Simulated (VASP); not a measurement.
# EuAsO3 (Pm-3m) in VASP: further runs

The runs below take EuAsO3 through single point, with PBEsol+U.

All numbers are computed with VASP 6.6.1; they aren't measurements. Logs are shortened: lines on timing, memory, paths and dates and some standing lists are left out, and cuts for length are marked.

**1. The crystal as given**

It takes space group Pm-3m (No. 221, cubic). Conventional cell: a = 3.998 Å, b = 3.998 Å, c = 3.998 Å, α = 90.00°, β = 90.00°, γ = 90.00°. Eu (site symmetry m-3m) has 12 O at 2.83 Å as nearest neighbours. As (site symmetry m-3m) is surrounded by 6 O at 2.00 Å. Around O (site symmetry 4/mmm) lie 2 As at 2.00 Å.

The cell comes from a database or a generator and needn't be the stable form of this composition.

**2. Single point, PBEsol+U, collinear spin, typed start**

INCAR

```
  ALGO = Normal
  EDIFF = 1E-7
  ENCUT = 520
  GGA = PS
  ISIF = 2
  ISMEAR = -1
  ISPIN = 2
  LASPH = T
  LCHARG = T
  LDAU = T
  LDAUJ = 0 0 0
  LDAUL = 3 -1 -1
  LDAUPRINT = 1
  LDAUTYPE = 2
  LDAUU = 2 0 0
  LELF = T
  LMAXMIX = 6
  LORBIT = 11
  LREAL = F
  LVHAR = T
  LWAVE = F
  MAGMOM = 9.1 0 0 0 0
  NBANDS = 32
  NELM = 150
  PREC = Accurate
  SIGMA = 0.1
```

KPOINTS

```
k-points
0
Gamma
  5 5 5
```

POSCAR

```
EuAsO3
1.0
    3.9984500000      0.0000000000      0.0000000000
    0.0000000000      3.9984500000      0.0000000000
    0.0000000000      0.0000000000      3.9984500000
Eu As O
1 1 3
Direct
    0.0000000000      0.0000000000      0.0000000000
    0.5000000000      0.5000000000      0.5000000000
    0.5000000000      0.5000000000      0.0000000000
    0.5000000000      0.0000000000      0.5000000000
    0.0000000000      0.5000000000      0.5000000000
```

Potentials or basis: VASP PAW PBE potentials, release 64 (Eu, As, O).

The run is started by

```bash
$ cat potpaw_PBE.64/Eu/POTCAR potpaw_PBE.64/As/POTCAR potpaw_PBE.64/O/POTCAR > POTCAR
$ mpirun -np 1 vasp_std > vasp.out
```

OUTCAR:

```text
EDIFF = 1E-7
   ENCUT = 520
   GGA = PS
   ISIF = 2
   ISMEAR = -1
   ISPIN = 2
   LASPH = T
   LORBIT = 11
   LREAL = F
   NELM = 150
   PREC = Accurate

 ion  position               nearest neighbor table
   1  0.000  0.000  0.000-
   2  0.500  0.500  0.500-   3 2.00   4 2.00   5 2.00   3 2.00   4 2.00   5 2.00
   3  0.500  0.500  0.000-   2 2.00   2 2.00
   4  0.500  0.000  0.500-   2 2.00   2 2.00
   5  0.000  0.500  0.500-   2 2.00   2 2.00

  LATTYP: Found a simple cubic cell.
 ALAT       =     3.9984500000

  Lattice vectors:

 A1 = (   3.9984500000,   0.0000000000,   0.0000000000)
 A2 = (   0.0000000000,   3.9984500000,   0.0000000000)
 A3 = (   0.0000000000,   0.0000000000,   3.9984500000)

Analysis of symmetry for initial positions (statically):
=====================================================================
 Subroutine PRICEL returns:
 Original cell was already a primitive cell.

 Routine SETGRP: Setting up the symmetry group for a
 simple cubic supercell.

 Subroutine GETGRP returns: Found 48 space group operations
 (whereof 48 operations were pure point group operations)
 out of a pool of 48 trial point group operations.

The static configuration has the point symmetry O_h .

Analysis of symmetry for dynamics (positions and initial velocities):
=====================================================================
 Subroutine PRICEL returns:
 Original cell was already a primitive cell.

 Routine SETGRP: Setting up the symmetry group for a
 simple cubic supercell.

 Subroutine GETGRP returns: Found 48 space group operations
 (whereof 48 operations were pure point group operations)
 out of a pool of 48 trial point group operations.

The dynamic configuration has the point symmetry O_h .

Analysis of structural, dynamic, and magnetic symmetry:
=====================================================================
 Subroutine PRICEL returns:
 Original cell was already a primitive cell.

 Routine SETGRP: Setting up the symmetry group for a
 simple cubic supercell.

 Subroutine GETGRP returns: Found 48 space group operations
 (whereof 48 operations were pure point group operations)
 out of a pool of 48 trial point group operations.

The overall configuration has the point symmetry O_h .

 Subroutine INISYM returns: Found 48 space group operations
 (whereof 48 operations are pure point group operations),
 and found     1 'primitive' translations

----------------------------------------------------------------------------------------

                                     Primitive cell

  volume of cell :      63.9256

  direct lattice vectors                    reciprocal lattice vectors
     3.998450000  0.000000000  0.000000000     0.250096913  0.000000000  0.000000000
     0.000000000  3.998450000  0.000000000     0.000000000  0.250096913  0.000000000
[... 133 lines left out ...]

  0.0025 -0.0000 -0.0017 -0.0000  0.0000 -0.0000  0.0000
 -0.0000  0.0010 -0.0000  0.0000 -0.0000  0.0000  0.0000
 -0.0017 -0.0000  0.0034  0.0000 -0.0000 -0.0000 -0.0000
 -0.0000  0.0000  0.0000  0.0012  0.0000  0.0000 -0.0000
  0.0000 -0.0000 -0.0000  0.0000  0.0034  0.0000  0.0017
 -0.0000  0.0000 -0.0000  0.0000  0.0000  0.0047  0.0000
  0.0000  0.0000 -0.0000 -0.0000  0.0017  0.0000  0.0025

 occupancies and eigenvectors

  o =  0.0010  v =  0.0000  0.0000  0.0000  0.0000  0.0000  0.0000  0.0000  0.0000  1.0000  0.0000 -0.0000  0.0000 -0.0000 -0.0000      0.0000  0.0000  0.0000  0.0000  0.0000  0.0000  0.0000  0.0000  0.0000  0.0000  0.0000  0.0000  0.0000  0.0000
  o =  0.0012  v =  0.0000  0.0000  0.0000  0.0000  0.0000  0.0000  0.0000 -0.7906  0.0000 -0.6124 -0.0006  0.0005 -0.0000 -0.0006      0.0000  0.0000  0.0000  0.0000  0.0000  0.0000  0.0000  0.0000  0.0000  0.0000  0.0000  0.0000  0.0000  0.0000
  o =  0.0012  v =  0.0000  0.0000  0.0000  0.0000  0.0000  0.0000  0.0000  0.0005 -0.0000  0.0004 -1.0000  0.0004  0.0000 -0.0005      0.0000  0.0000  0.0000  0.0000  0.0000  0.0000  0.0000  0.0000  0.0000  0.0000  0.0000  0.0000  0.0000  0.0000
  o =  0.0012  v =  0.0000  0.0000  0.0000  0.0000  0.0000  0.0000  0.0000  0.0006 -0.0000  0.0005  0.0007  0.6124  0.0000 -0.7906      0.0000  0.0000  0.0000  0.0000  0.0000  0.0000  0.0000  0.0000  0.0000  0.0000  0.0000  0.0000  0.0000  0.0000
  o =  0.0047  v =  0.0000  0.0000  0.0000  0.0000  0.0000  0.0000  0.0000 -0.0006  0.0000  0.0008  0.0000 -0.0010  1.0000 -0.0008      0.0000  0.0000  0.0000  0.0000  0.0000  0.0000  0.0000  0.0000  0.0000  0.0000  0.0000  0.0000  0.0000  0.0000
  o =  0.0047  v =  0.0000  0.0000  0.0000  0.0000  0.0000  0.0000  0.0000 -0.6124  0.0000  0.7906  0.0000  0.0014 -0.0011  0.0010      0.0000  0.0000  0.0000  0.0000  0.0000  0.0000  0.0000  0.0000  0.0000  0.0000  0.0000  0.0000  0.0000  0.0000
  o =  0.0047  v =  0.0000  0.0000  0.0000  0.0000  0.0000  0.0000  0.0000 -0.0010 -0.0000  0.0014 -0.0000 -0.7906 -0.0013 -0.6124      0.0000  0.0000  0.0000  0.0000  0.0000  0.0000  0.0000  0.0000  0.0000  0.0000  0.0000  0.0000  0.0000  0.0000
  o =  0.9203  v =  0.0005  0.0000 -0.0007  0.0000  0.7905  0.0100  0.6123  0.0000  0.0000  0.0000  0.0000  0.0000  0.0000  0.0000      0.0000  0.0000  0.0000  0.0000  0.0000  0.0000  0.0000  0.0000  0.0000  0.0000  0.0000  0.0000  0.0000  0.0000
  o =  0.9203  v =  0.6124 -0.0000 -0.7906  0.0000 -0.0007  0.0015 -0.0005  0.0000  0.0000  0.0000  0.0000  0.0000  0.0000  0.0000      0.0000  0.0000  0.0000  0.0000  0.0000  0.0000  0.0000  0.0000  0.0000  0.0000  0.0000  0.0000  0.0000  0.0000
  o =  0.9203  v = -0.0009  0.0000  0.0012  0.0000 -0.0079  0.9999 -0.0061  0.0000  0.0000  0.0000  0.0000  0.0000  0.0000  0.0000      0.0000  0.0000  0.0000  0.0000  0.0000  0.0000  0.0000  0.0000  0.0000  0.0000  0.0000  0.0000  0.0000  0.0000
  o =  0.9617  v =  0.0000  1.0000  0.0000  0.0000 -0.0000 -0.0000 -0.0000  0.0000  0.0000  0.0000  0.0000  0.0000  0.0000  0.0000      0.0000  0.0000  0.0000  0.0000  0.0000  0.0000  0.0000  0.0000  0.0000  0.0000  0.0000  0.0000  0.0000  0.0000
  o =  0.9707  v = -0.0000  0.0000 -0.0000 -0.9989 -0.0290  0.0000  0.0374  0.0000  0.0000  0.0000  0.0000  0.0000  0.0000  0.0000      0.0000  0.0000  0.0000  0.0000  0.0000  0.0000  0.0000  0.0000  0.0000  0.0000  0.0000  0.0000  0.0000  0.0000
  o =  0.9707  v =  0.7906 -0.0000  0.6124 -0.0001  0.0003  0.0000 -0.0004  0.0000  0.0000  0.0000  0.0000  0.0000  0.0000  0.0000      0.0000  0.0000  0.0000  0.0000  0.0000  0.0000  0.0000  0.0000  0.0000  0.0000  0.0000  0.0000  0.0000  0.0000
  o =  0.9707  v =  0.0004 -0.0000  0.0003  0.0474 -0.6117  0.0000  0.7897  0.0000  0.0000  0.0000  0.0000  0.0000  0.0000  0.0000      0.0000  0.0000  0.0000  0.0000  0.0000  0.0000  0.0000  0.0000  0.0000  0.0000  0.0000  0.0000  0.0000  0.0000

 number of electron      39.9999979 magnetization       6.7332940

 Free energy of the ion-electron system (eV)
  ---------------------------------------------------
  ext. energy  EPLUGINS =         0.00000000
  ---------------------------------------------------
  free energy    TOTEN  =       -41.85082204 eV

  energy without entropy =      -41.74239951  energy(sigma->0) =      -41.79661078

 E-fermi :   5.1095     XC(G=0): -11.4751

 val. band max:        4.9690085136   @ k =   0.0000   0.0000   0.0000
 cond. band min:       5.8816770799   @ k =   0.4000   0.4000   0.0000
 fundamental gap:      0.9126685663
 Fermi energy:         5.1095427683

 spin component 1

 k-point     1 :       0.0000    0.0000    0.0000
  band No.  band energies     occupation
      1     -35.7303      1.00000
      2     -15.5936      1.00000
      3     -14.4426      1.00000
      4     -14.4426      1.00000
      5     -14.4426      1.00000
      6     -12.7819      1.00000
[... 339 lines left out ...]
     31      11.0026      0.00000
     32      11.0026      0.00000
 Fermi energy:         5.1095427683

 spin component 2

 k-point     1 :       0.0000    0.0000    0.0000
  band No.  band energies     occupation
      1     -32.7069      1.00000
      2     -15.5965      1.00000
      3     -12.8129      1.00000
      4     -12.8129      1.00000
      5     -12.2611      1.00000
      6     -12.2611      1.00000
[... 339 lines left out ...]
     31      12.1244      0.00000
     32      12.1244      0.00000

------------------------ aborting loop because EDIFF is reached ----------------------------------------

  FORCE on cell =-STRESS in cart. coord.  units (eV):
  Direction    XX          YY          ZZ          XY          YZ          ZX
  --------------------------------------------------------------------------------------
  -------------------------------------------------------------------------------------
  Total       -2.1438507     -2.1438507     -2.1438507     -0.0000000     -0.0000000      0.0000000
  in kB      -53.7316422    -53.7316422    -53.7316422     -0.0000000     -0.0000000      0.0000000
  external PRESSURE =     -53.7316422 kB  Pullay stress =       0.0000000 kB

 VOLUME and BASIS-vectors are now :
 -----------------------------------------------------------------------------
  energy-cutoff  :      520.00
  volume of cell :       63.93
      direct lattice vectors                 reciprocal lattice vectors
     3.998450000  0.000000000  0.000000000     0.250096913  0.000000000  0.000000000
     0.000000000  3.998450000  0.000000000     0.000000000  0.250096913  0.000000000
     0.000000000  0.000000000  3.998450000     0.000000000  0.000000000  0.250096913

 POSITION                                       TOTAL-FORCE (eV/Angst)
 -----------------------------------------------------------------------------------
      0.00000      0.00000      0.00000         0.000000      0.000000      0.000000
      1.99923      1.99923      1.99923         0.000000      0.000000      0.000000
      1.99923      1.99923      0.00000         0.000000      0.000000      0.000000
      1.99923      0.00000      1.99923         0.000000      0.000000      0.000000
      0.00000      1.99923      1.99923         0.000000      0.000000      0.000000
 -----------------------------------------------------------------------------------
    total drift:                                0.000000      0.000000     -0.000000

  FREE ENERGIE OF THE ION-ELECTRON SYSTEM (eV)
  ---------------------------------------------------
  free  energy   TOTEN  =       -41.8508220426 eV

  energy  without entropy=      -41.7423995121  energy(sigma->0) =      -41.79661078

 total charge

# of ion       s       p       d       f       tot
--------------------------------------------------
    1        2.012   5.730   0.230   6.646  14.617
    2        1.336   1.018   0.217   0.000   2.570
    3        1.573   3.398   0.000   0.000   4.971
    4        1.573   3.398   0.000   0.000   4.971
    5        1.573   3.398   0.000   0.000   4.971
--------------------------------------------------
tot          8.067  16.940   0.447   6.646  32.100

 magnetization (x)

# of ion       s       p       d       f       tot
--------------------------------------------------
    1       -0.015  -0.107   0.035   6.610   6.523
    2       -0.001   0.001   0.000   0.000  -0.000
    3        0.000  -0.019   0.000   0.000  -0.019
    4        0.000  -0.019   0.000   0.000  -0.019
    5        0.000  -0.019   0.000   0.000  -0.019
--------------------------------------------------
tot         -0.016  -0.164   0.035   6.610   6.465
```

It took 50 s on 1 thread of Intel Xeon 6975P-C (Granite Rapids), shared host; peak memory 0.21 GiB.

Results:

```yaml
Free_energy: -41.8508 eV
Pressure: -5.4 GPa
Band_gap_on_the_k_mesh: none (metal or under the smearing width)
Net_moment: 6.73 μB per cell
Site_moments: Eu +6.52; As -0.00; O -0.02 μB
Valence_electrons_inside_the_program's_atomic_spheres: Eu 14.62; As 2.57; O 4.97
```

Levels at points of the mesh, in eV from the Fermi level:
Spin up:
| k point | band 22 | band 23 | band 24 | band 25 | band 26 | band 27 |
| --- | --- | --- | --- | --- | --- | --- |
| (0.00, 0.00, 0.00) | -0.14 | -0.14 | -0.14 | 2.16 | 2.16 | 3.12 |
Spin down:
| k point | band 13 | band 14 | band 15 | band 16 | band 17 | band 18 | band 19 | band 20 | band 21 | band 22 |
| --- | --- | --- | --- | --- | --- | --- | --- | --- | --- | --- |
| (0.00, 0.00, 0.00) | -3.09 | -3.09 | -2.70 | -2.70 | -2.70 | 2.86 | 2.86 | 3.66 | 4.81 | 4.81 |

Eigenvalues of the final occupation matrices:
```csv
site,spin,trace,eigenvalues
site 1 f,1,6.63,0.92 0.92 0.92 0.96 0.97 0.97 0.97
site 1 f,2,0.02,0.00 0.00 0.00 0.00 0.00 0.00 0.00
```

Caveat: the PAW data sets were made with another functional, which shifts forces and pressure a little; spin-orbit coupling is left out, which moves the levels of the heavy elements; a cell with one magnetic atom can't hold antiferromagnetic order, which such compounds often take.

**3. Single point, PBEsol+U, collinear spin, typed start**

INCAR

```
SYSTEM = EuAsO3
PREC = Accurate ; ENCUT = 520
EDIFF = 1E-7 ; ISMEAR = -1
SIGMA = 0.1 ; LREAL = .FALSE.
LASPH = .TRUE. ; NELM = 150
ALGO = Normal ; ISIF = 2
LWAVE = .FALSE. ; LCHARG = .FALSE.
ISPIN = 2 ; MAGMOM = 9.1 0 0 0 0
LORBIT = 11 ; LMAXMIX = 6
LDAU = .TRUE. ; LDAUTYPE = 2
LDAUL = 3 -1 -1 ; LDAUU = 4 0 0
LDAUJ = 0 0 0 ; LDAUPRINT = 1
GGA = PS ; NBANDS = 32
```

KPOINTS

```
regular mesh
0
G
  5 5 5
  0 0 0
```

POSCAR is that of step 2.

Potentials or basis: VASP PAW PBE potentials, release 64 (Eu, As, O).

The run is started by

```bash
$ cat potpaw_PBE.64/Eu/POTCAR potpaw_PBE.64/As/POTCAR potpaw_PBE.64/O/POTCAR > POTCAR
$ mpirun -np 1 vasp_std > vasp.out
```

Run time: 43 s. Hardware: 1 thread of Intel Xeon 6975P-C (Granite Rapids), shared host; peak memory 0.22 GiB.

The run converged. Its results:

```
Free energy                                           : -41.5215 eV
Pressure                                              : -5.9 GPa
Band gap on the k mesh                                : none (metal or under the smearing width)
Net moment                                            : 6.79 μB per cell
Site moments                                          : Eu +6.59; As -0.01; O -0.02 μB
Valence electrons inside the program's atomic spheres : Eu 14.68; As 2.56; O 4.97
```

Levels at points of the mesh, in eV from the Fermi level:
Spin up:
```tsv
k point	band 20	band 21	band 22	band 23	band 24	band 25	band 26	band 27	band 28	band 29
(0.00, 0.00, 0.00)	-0.48	-0.48	-0.16	-0.16	-0.16	2.52	2.52	3.43	4.38	4.38
```
Spin down:
```tsv
k point	band 14	band 15	band 16	band 17	band 18	band 19	band 20	band 21
(0.00, 0.00, 0.00)	-2.90	-2.51	-2.51	-2.51	3.22	3.22	3.97	5.18
```

Eigenvalues of the final occupation matrices:
```
    site  spin  trace                         eigenvalues
site 1 f     1   6.70  0.94 0.94 0.94 0.96 0.98 0.98 0.98
site 1 f     2   0.02  0.00 0.00 0.00 0.00 0.00 0.00 0.00
```

Caveat: the PAW data sets were made with another functional, which shifts forces and pressure a little; spin-orbit coupling is left out, which moves the levels of the heavy elements; a cell with one magnetic atom can't hold antiferromagnetic order, which such compounds often take. The state reached can hang on the start; a lower one may exist.

**4. Single point, PBEsol+U, collinear spin, typed start**

INCAR

```
SYSTEM = EuAsO3
  ALGO = Normal
  EDIFF = 1E-6
  ENCUT = 520
  GGA = PS
  ISIF = 2
  ISMEAR = -1
  ISPIN = 2
  LASPH = .TRUE.
  LCHARG = .TRUE.
  LDAU = .TRUE.
  LDAUJ = 0 0 0
  LDAUL = 3 -1 -1
  LDAUPRINT = 1
  LDAUTYPE = 2
  LDAUU = 6 0 0
  LELF = .TRUE.
  LMAXMIX = 6
  LORBIT = 11
  LREAL = .FALSE.
  LVHAR = .TRUE.
  LWAVE = .FALSE.
  MAGMOM = 9.1 0 0 0 0
  NBANDS = 32
  NELM = 150
  PREC = Accurate
  SIGMA = 0.1
```

KPOINTS

```
k-points
0
G
  5 5 5
  0 0 0
```

POSCAR is that of step 3.

The run is started by

```bash
$ cat potpaw_PBE.64/Eu/POTCAR potpaw_PBE.64/As/POTCAR potpaw_PBE.64/O/POTCAR > POTCAR
$ mpirun -np 1 vasp_std > vasp.out
```

Wall time 86 s (1 thread of Intel Xeon 6975P-C (Granite Rapids), shared host); peak memory 0.22 GiB.

It converged, with:

| Property | Result |
| --- | --- |
| Free energy | -41.2619 eV |
| Pressure | -6.7 GPa |
| Band gap on the k mesh | none (metal or under the smearing width) |
| Net moment | 6.86 μB per cell |
| Site moments | Eu +6.67; As -0.01; O -0.02 μB |
| Valence electrons inside the program's atomic spheres | Eu 14.76; As 2.54; O 4.97 |

Levels at points of the mesh, in eV from the Fermi level:
Spin up:
```tsv
k point	band 21	band 22	band 23	band 24	band 25	band 26	band 27	band 28
(0.00, 0.00, 0.00)	-0.46	-0.25	-0.25	-0.25	2.90	2.90	3.73	4.75
```
Spin down:
```tsv
k point	band 13	band 14	band 15	band 16	band 17	band 18	band 19	band 20	band 21	band 22
(0.00, 0.00, 0.00)	-2.73	-2.73	-2.36	-2.36	-2.36	3.59	3.59	4.27	5.55	5.55
```

Eigenvalues of the final occupation matrices:
```csv
site,spin,trace,eigenvalues
site 1 f,1,6.78,0.96 0.97 0.97 0.97 0.98 0.98 0.98
site 1 f,2,0.01,0.00 0.00 0.00 0.00 0.00 0.00 0.00
```

Caveat: the PAW data sets were made with another functional, which shifts forces and pressure a little; spin-orbit coupling is left out, which moves the levels of the heavy elements; a cell with one magnetic atom can't hold antiferromagnetic order, which such compounds often take.

(Continued in part 2 of 2.)
